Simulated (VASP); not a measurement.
# KTlO2 (R-3m) in VASP: single point with LDA

Aim: the single point of KTlO2 with LDA.

All numbers are computed with VASP 6.6.1; they aren't measurements. Logs are shortened: lines on timing, memory, paths and dates and some standing lists are left out, and cuts for length are marked.

## (1) The cell of the first run

Symmetry: R-3m, No. 166, trigonal system. The conventional cell has a = 3.407 Å, b = 3.407 Å, c = 17.815 Å, α = 90.00°, β = 90.00°, γ = 120.00°. Within 3.5 Å of K (site symmetry -3m) lie 6 O at 2.66 Å and 6 K at 3.41 Å. Tl (site symmetry -3m) has 6 O at 2.30 Å within 3.0 Å. O (site symmetry 3m) has 3 Tl at 2.30 Å and 3 K at 2.66 Å within 3.0 Å.

## (2) Single point, LDA

The input, INCAR:

```
SYSTEM = KTlO2
PREC = Accurate
ENCUT = 520
EDIFF = 1E-6
ISMEAR = -1
SIGMA = 0.1
LREAL = .FALSE.
LASPH = .TRUE.
NELM = 60
ALGO = Normal
ISIF = 2
LWAVE = .FALSE.
LCHARG = .TRUE.
LELF = .TRUE.
LVHAR = .TRUE.
NBANDS = 25
```

The input, KPOINTS:

```
Automatic mesh
0
G
  12 12 12
  0 0 0
```

The input, POSCAR:

```
KTlO2
1.0
    1.7033422507      0.9834252692      5.9383312645
   -1.7033422507      0.9834252692      5.9383312645
    0.0000000000     -1.9668500518      5.9383313451
K Tl O
1 1 2
Direct
    0.5000000000      0.5000000000      0.5000000000
    1.0000000000      0.0000000000      0.0000000000
    0.7331478122      0.7331478122      0.7331478122
    0.2668521878      0.2668521878      0.2668521878
```

Potentials or basis: VASP PAW LDA potentials, release 64 (K_sv, Tl_d, O).

Launch:

```
$ cat potpaw_LDA.64/K_sv/POTCAR potpaw_LDA.64/Tl_d/POTCAR potpaw_LDA.64/O/POTCAR > POTCAR
$ mpirun -np 1 vasp_std > vasp.out
```

OUTCAR:

```text
SYSTEM = KTlO2
   PREC = Accurate
   ENCUT = 520
   EDIFF = 1E-6
   ISMEAR = -1
   LREAL = .FALSE.
   LASPH = .TRUE.
   NELM = 60
   ISIF = 2

 ion  position               nearest neighbor table
   1  0.500  0.500  0.500-   4 2.66   4 2.66   3 2.66   3 2.66   4 2.66   3 2.66   2 3.56   2 3.56
                             2 3.56   2 3.56   2 3.56   2 3.56
   2  0.000  0.000  0.000-   3 2.30   3 2.30   4 2.30   4 2.30   3 2.30   4 2.30   1 3.56   1 3.56
                             1 3.56   1 3.56   1 3.56   1 3.56
   3  0.733  0.733  0.733-   2 2.30   2 2.30   2 2.30   1 2.66   1 2.66   1 2.66
   4  0.267  0.267  0.267-   2 2.30   2 2.30   2 2.30   1 2.66   1 2.66   1 2.66

  LATTYP: Found a trigonal (rhomboedric) cell.
 ALAT       =     6.2555797725
 COS(alpha) =     0.8517144950

  Lattice vectors:

 A1 = (   1.7033422507,   0.9834252692,   5.9383312645)
 A2 = (  -1.7033422507,   0.9834252692,   5.9383312645)
 A3 = (   0.0000000000,  -1.9668500518,   5.9383313451)

Analysis of symmetry for initial positions (statically):
=====================================================================
 Subroutine PRICEL returns:
 Original cell was already a primitive cell.

 Routine SETGRP: Setting up the symmetry group for a
 trigonal (rhombohedral) supercell.

 Subroutine GETGRP returns: Found 12 space group operations
 (whereof 12 operations were pure point group operations)
 out of a pool of 12 trial point group operations.

The static configuration has the point symmetry D_3d.

Analysis of symmetry for dynamics (positions and initial velocities):
=====================================================================
 Subroutine PRICEL returns:
 Original cell was already a primitive cell.

 Routine SETGRP: Setting up the symmetry group for a
 trigonal (rhombohedral) supercell.

 Subroutine GETGRP returns: Found 12 space group operations
 (whereof 12 operations were pure point group operations)
 out of a pool of 12 trial point group operations.

The dynamic configuration has the point symmetry D_3d.

 Subroutine INISYM returns: Found 12 space group operations
 (whereof 12 operations are pure point group operations),
 and found     1 'primitive' translations

----------------------------------------------------------------------------------------

                                     Primitive cell

  volume of cell :      59.6841

  direct lattice vectors                    reciprocal lattice vectors
     1.703342251  0.983425269  5.938331265     0.293540538  0.169475710  0.056132487
    -1.703342251  0.983425269  5.938331265    -0.293540538  0.169475710  0.056132487
     0.000000000 -1.966850052  5.938331345     0.000000000 -0.338951415  0.056132501

  length of vectors
     6.255579772  6.255579772  6.255579773     0.343567926  0.343567926  0.343567926

  position of ions in fractional coordinates (direct lattice)
     0.500000000  0.500000000  0.500000000
     0.000000000  0.000000000  0.000000000
     0.733147812  0.733147812  0.733147812
     0.266852188  0.266852188  0.266852188

  ion indices of the primitive-cell ions
   primitive index   ion index
                 1           1
                 2           2
                 3           3
                 4           4

----------------------------------------------------------------------------------------

 KPOINTS: Automatic mesh

Automatic generation of k-mesh.
 Grid dimensions read from file:
 generate k-points for:   12   12   12

 Generating k-lattice:

  Cartesian coordinates                     Fractional coordinates (reciprocal lattice)
     0.024461711  0.014122976  0.004677707     0.083333333  0.000000000  0.000000000
    -0.024461711  0.014122976  0.004677707     0.000000000  0.083333333  0.000000000
     0.000000000 -0.028245951  0.004677708     0.000000000  0.000000000  0.083333333

  Length of vectors
     0.028630660  0.028630660  0.028630660

  Shift w.r.t. Gamma in fractional coordinates (k-lattice)
     0.000000000  0.000000000  0.000000000

 Subroutine IBZKPT returns following result:
 ===========================================

 Found    189 irreducible k-points:

 Following reciprocal coordinates:
            Coordinates               Weight
  0.000000  0.000000  0.000000      1.000000
  0.083333 -0.000000 -0.000000      6.000000
  0.166667  0.000000 -0.000000      6.000000
  0.250000  0.000000  0.000000      6.000000
  0.333333  0.000000 -0.000000      6.000000
  0.416667 -0.000000 -0.000000      6.000000
[... 16 lines left out ...]
  0.500000  0.166667  0.000000     12.000000
 -0.416667  0.166667  0.000000     12.000000
 [... further k-points ...]
   k-points           NKPTS =    189   k-points in BZ     NKDIM =    189   number of bands    NBANDS=     25
   number of dos      NEDOS =    301   number of ions     NIONS =      4
   total plane-waves  NPLWV = 110592
   dimension x,y,z NGX =    48 NGY =   48 NGZ =   48
   dimension x,y,z NGXF=    96 NGYF=   96 NGZF=   96
   ions per type =               1   1   2
   NGX,Y,Z   is equivalent  to a cutoff of  12.76, 12.76, 12.76 a.u.
   NGXF,Y,Z  is equivalent  to a cutoff of  25.51, 25.51, 25.51 a.u.
 SYSTEM =  KTlO2
   PREC   = accura    normal or accurate (medium, high low for compatibility)
   ISTART =      0    job   : 0-new  1-cont  2-samecut
   ICHARG =      2    charge: 1-file 2-atom 10-const
   ISPIN  =      1    spin polarized calculation?
   LNONCOLLINEAR =      F non collinear calculations
   LSORBIT =      F    spin-orbit coupling
   LASPH  =      T    aspherical Exc in radial PAW
   ENCUT  =  520.0 eV  38.22 Ry    6.18 a.u.  11.63 11.63 11.63*2*pi/ulx,y,z
   NELM   =     60;   NELMIN=  2; NELMDL= -5     # of ELM steps
   EDIFF  = 0.1E-05   stopping-criterion for ELM
   LREAL  =      F    real-space projection
   EDIFFG = 0.1E-04   stopping-criterion for IOM
   NSW    =      0    number of steps for IOM
   IBRION =     -1    ionic relax: 0-MD 1-quasi-New 2-CG
   NFREE  =      0    steps in history (QN), initial steepest desc. (CG)
   ISIF   =      2    stress and relaxation
   ISYM   =      2    0-nonsym 1-usesym 2-fastsym
   POTIM  = 0.5000    time-step for ionic-motion
   TEBEG  =    0.0;   TEEND  =   0.0 temperature during run
   PSTRESS=    0.0 pullay stress
   NELECT =      34.0000    total number of electrons
   NUPDOWN=      -1.0000    fix difference up-down
   EMIN   =  10.00;   EMAX   =-10.00  energy-range for DOS
   EFERMI =   0.00;   METHOD = LEGACY
   ISMEAR =    -1;   SIGMA  =   0.10  broadening in eV -4-tet -1-fermi 0-gaus
   EFERMI_NEDOS =   21; number of points for ismear=-14 and -15
   IALGO  =     38    algorithm
   IMIX   =      4    mixing-type and parameters
     AMIX     =   0.40;   BMIX     =  1.00
     AMIX_MAG =   1.60;   BMIX_MAG =  1.00
  volume/ion in A,a.u.               =      14.92       100.69
  Fermi-wavevector in a.u.,A,eV,Ry     =   1.357109  2.564565 25.058473  1.841746
  Thomas-Fermi vector in A             =   2.484056
   LORBIT       =      0    0 simple, 1 ext, 2 COOP (PROOUT), +10 PAW based schemes
   GGA     = CA    functional components
   LHFCALC =     F    Hartree Fock is set to
   AEXX    =    0.0000 exact exchange contribution
   IVDW    =     0    specifies the selected vdW correction
   LEPSILON=     F    determine dielectric tensor
   LRPA    =     F    only Hartree local field effects (RPA)
 non-spin polarized calculation
  energy-cutoff  :      520.00
  volume of cell :       59.68
 maximum number of plane-waves:      1631
   NGX = 23   NGY = 23   NGZ = 23

 number of electron      33.9999996 magnetization

 Free energy of the ion-electron system (eV)
  ---------------------------------------------------
  ext. energy  EPLUGINS =         0.00000000
  ---------------------------------------------------
  free energy    TOTEN  =       -20.14797178 eV

  energy without entropy =      -20.14773183  energy(sigma->0) =      -20.14785181

 E-fermi :   3.7587     XC(G=0): -11.0982

 val. band max:        2.9876546541   @ k =   0.5000   0.5000   0.5000
 cond. band min:       4.0378491638   @ k =   0.0000   0.0000   0.0000
 fundamental gap:      1.0501945097
 Fermi energy:         3.7587090448

 k-point     1 :       0.0000    0.0000    0.0000
  band No.  band energies     occupation
      1     -24.7665      2.00000
      2     -13.7174      2.00000
      3     -12.9327      2.00000
      4      -8.1697      2.00000
      5      -8.0649      2.00000
      6      -8.0649      2.00000
[... 17 lines left out ...]
     24      14.3501      0.00000
     25      14.3510      0.00000

 k-point     2 :       0.0833   -0.0000   -0.0000
  band No.  band energies     occupation
      1     -24.7556      2.00000
      2     -13.6767      2.00000
      3     -12.9381      2.00000
      4      -8.2133      2.00000
      5      -8.1359      2.00000
      6      -8.0823      2.00000
[... 17 lines left out ...]
     24      14.1959      0.00000
     25      14.3300      0.00000

 k-point     3 :       0.1667    0.0000   -0.0000
  band No.  band energies     occupation
      1     -24.7258      2.00000
      2     -13.5621      2.00000
      3     -12.9576      2.00000
      4      -8.3422      2.00000
      5      -8.2673      2.00000
      6      -8.1293      2.00000
[... 17 lines left out ...]
     24      13.9654      0.00000
     25      14.3140      0.00000

 k-point     4 :       0.2500    0.0000    0.0000
  band No.  band energies     occupation
      1     -24.6845      2.00000
      2     -13.4018      2.00000
      3     -12.9867      2.00000
      4      -8.5516      2.00000
      5      -8.3474      2.00000
      6      -8.1924      2.00000
[... 17 lines left out ...]
     24      13.8554      0.00000
     25      14.2932      0.00000

 k-point     5 :       0.3333    0.0000   -0.0000
  band No.  band energies     occupation
      1     -24.6428      2.00000
      2     -13.2729      2.00000
      3     -12.9762      2.00000
      4      -8.7641      2.00000
      5      -8.4041      2.00000
      6      -8.2542      2.00000
[... 17 lines left out ...]
     24      14.0170      0.00000
     25      14.3203      0.00000

 k-point     6 :       0.4167   -0.0000   -0.0000
  band No.  band energies     occupation
      1     -24.6119      2.00000
      2     -13.2512      2.00000
      3     -12.8843      2.00000
      4      -8.9276      2.00000
      5      -8.4530      2.00000
      6      -8.2988      2.00000
[... 17 lines left out ...]
     24      14.4294      0.00000
     25      14.7038      0.00000
[... 393 lines left out ...]
 k-point    21 :       0.3333    0.1667   -0.0000
  band No.  band energies     occupation
      1     -24.6637      2.00000
      2     -13.3342      2.00000
      3     -12.9872      2.00000
      4      -8.6061      2.00000
      5      -8.3956      2.00000
      6      -8.2453      2.00000
[... 17 lines left out ...]
     24      13.9919      0.00000
     25      14.3083      0.00000

 k-point    22 :       0.4167    0.1667   -0.0000
  band No.  band energies     occupation
      1     -24.6275      2.00000
      2     -13.1815      2.00000
      3     -13.0224      2.00000
      4      -8.7517      2.00000
      5      -8.4429      2.00000
      6      -8.3225      2.00000
[... 17 lines left out ...]
     24      14.0653      0.00000
     25      14.5309      0.00000

 k-point    23 :       0.5000    0.1667    0.0000
  band No.  band energies     occupation
      1     -24.6008      2.00000
      2     -13.1562      2.00000
      3     -12.9519      2.00000
      4      -8.8698      2.00000
      5      -8.4735      2.00000
      6      -8.3893      2.00000
[... 17 lines left out ...]
     24      14.1187      0.00000
     25      14.6320      0.00000

 k-point    24 :      -0.4167    0.1667    0.0000
  band No.  band energies     occupation
      1     -24.5909      2.00000
      2     -13.1686      2.00000
      3     -12.9019      2.00000
      4      -8.9111      2.00000
      5      -8.4598      2.00000
      6      -8.4393      2.00000
[... 17 lines left out ...]
     24      14.1436      0.00000
     25      14.6361      0.00000

 [... further k-points ...]
[... 5 lines left out ...]
  --------------------------------------------------------------------------------------
  -------------------------------------------------------------------------------------
  Total        0.1773291      0.1773291      0.1944878      0.0000000      0.0000000      0.0000000
  in kB        4.7602713      4.7602713      5.2208855      0.0000000      0.0000000      0.0000000
  external PRESSURE =       4.9138093 kB  Pullay stress =       0.0000000 kB

 VOLUME and BASIS-vectors are now :
 -----------------------------------------------------------------------------
  energy-cutoff  :      520.00
  volume of cell :       59.68
      direct lattice vectors                 reciprocal lattice vectors
     1.703342251  0.983425269  5.938331265     0.293540538  0.169475710  0.056132487
    -1.703342251  0.983425269  5.938331265    -0.293540538  0.169475710  0.056132487
     0.000000000 -1.966850052  5.938331345     0.000000000 -0.338951415  0.056132501

 POSITION                                       TOTAL-FORCE (eV/Angst)
 -----------------------------------------------------------------------------------
      0.00000      0.00000      8.90750         0.000000     -0.000000     -0.000000
      0.00000      0.00000      0.00000        -0.000000      0.000000     -0.000000
      0.00000      0.00000     13.06102        -0.000000      0.000000      0.004563
      0.00000      0.00000      4.75397        -0.000000     -0.000000     -0.004563
 -----------------------------------------------------------------------------------
    total drift:                                0.000000     -0.000000     -0.000000

  FREE ENERGIE OF THE ION-ELECTRON SYSTEM (eV)
  ---------------------------------------------------
  free  energy   TOTEN  =       -20.1479717794 eV

  energy  without entropy=      -20.1477318316  energy(sigma->0) =      -20.14785181
```

It took 4.3 min on 1 thread of Intel Xeon 6975P-C (Granite Rapids), shared host; peak memory 0.45 GiB.

What came out:

| Quantity | Value |
| --- | --- |
| Free energy | -20.1480 eV |
| Pressure | 0.5 GPa |
| Largest force | 0.005 eV/Å |
| Band gap on the k mesh | 1.05 eV, indirect (least direct gap 1.20 eV) |

Forces on the atoms (eV/Å):
```
K    0.000  0.000  0.000
Tl   0.000  0.000  0.000
O    0.000  0.000  0.005
O    0.000  0.000 -0.005
```

Caveat: spin-orbit coupling is left out, which moves the levels of the heavy elements. LDA gaps usually lie below the measured ones, often by a third to a half.
